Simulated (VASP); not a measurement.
Input of a VASP 6.6.1 run:

File INCAR:

```
SYSTEM = Nb4Ru3
  PREC = Accurate
  ENCUT = 520
  EDIFF = 1E-7
  ISMEAR = 0
  SIGMA = 0.1
  LREAL = .FALSE.
  LASPH = .TRUE.
  NELM = 100
  ALGO = Fast
  ISIF = 2
  LWAVE = .FALSE.
  LCHARG = .TRUE.
  LDIPOL = .TRUE.
  IDIPOL = 3
  DIPOL = 0.5 0.5 0.500
  GGA = PE
  LELF = .TRUE.
  LVHAR = .TRUE.
  LVACPOTAV = .TRUE.
  NBANDS = 56
```

The input KPOINTS:

```
regular mesh
0
G
  11 11 1
  0 0 0
```

POSCAR

```
Nb4Ru3
1.0
    3.1733168103      0.0000000000      0.0000000000
    0.0000000000      3.1733168103      0.0000000000
    0.0000000000      0.0000000000     24.5199504308
Nb Ru
4 3
Direct
    0.0000000000      0.0000000000      0.3058733753
    0.0000000000      0.0000000000      0.4352911251
    0.0000000000      0.0000000000      0.5647088749
    0.0000000000      0.0000000000      0.6941266247
    0.5000000000      0.5000000000      0.3705822502
    0.5000000000      0.5000000000      0.5000000000
    0.5000000000      0.5000000000      0.6294177498
```

Potentials or basis: VASP PAW PBE potentials, release 64 (Nb_sv, Ru_pv).

The run is started by

```sh
$ cat potpaw_PBE.64/Nb_sv/POTCAR potpaw_PBE.64/Ru_pv/POTCAR > POTCAR
$ mpirun -np 1 vasp_std > vasp.out
```

Task: What does it give for the band gap on the k mesh?

Result: None (metal or under the smearing width).

Task: What does it give for the work function of the lower face?

Result: 4.30 eV.

Task: Estimate the largest force.

Result: 0.592 eV/Å.

Forces in eV/Å, atoms in the order of the input:
```
Nb   0.000  0.000  0.592
Nb   0.000  0.000 -0.370
Nb   0.000  0.000  0.370
Nb   0.000  0.000 -0.592
Ru   0.000  0.000 -0.305
Ru   0.000  0.000  0.000
Ru   0.000  0.000  0.305
```

Time and hardware: the PBE single point behind this (7 atoms in its input) needed 13 min of wall time on one MPI rank of Intel Xeon 6975P-C (Granite Rapids). The host was shared, so the time is rough.
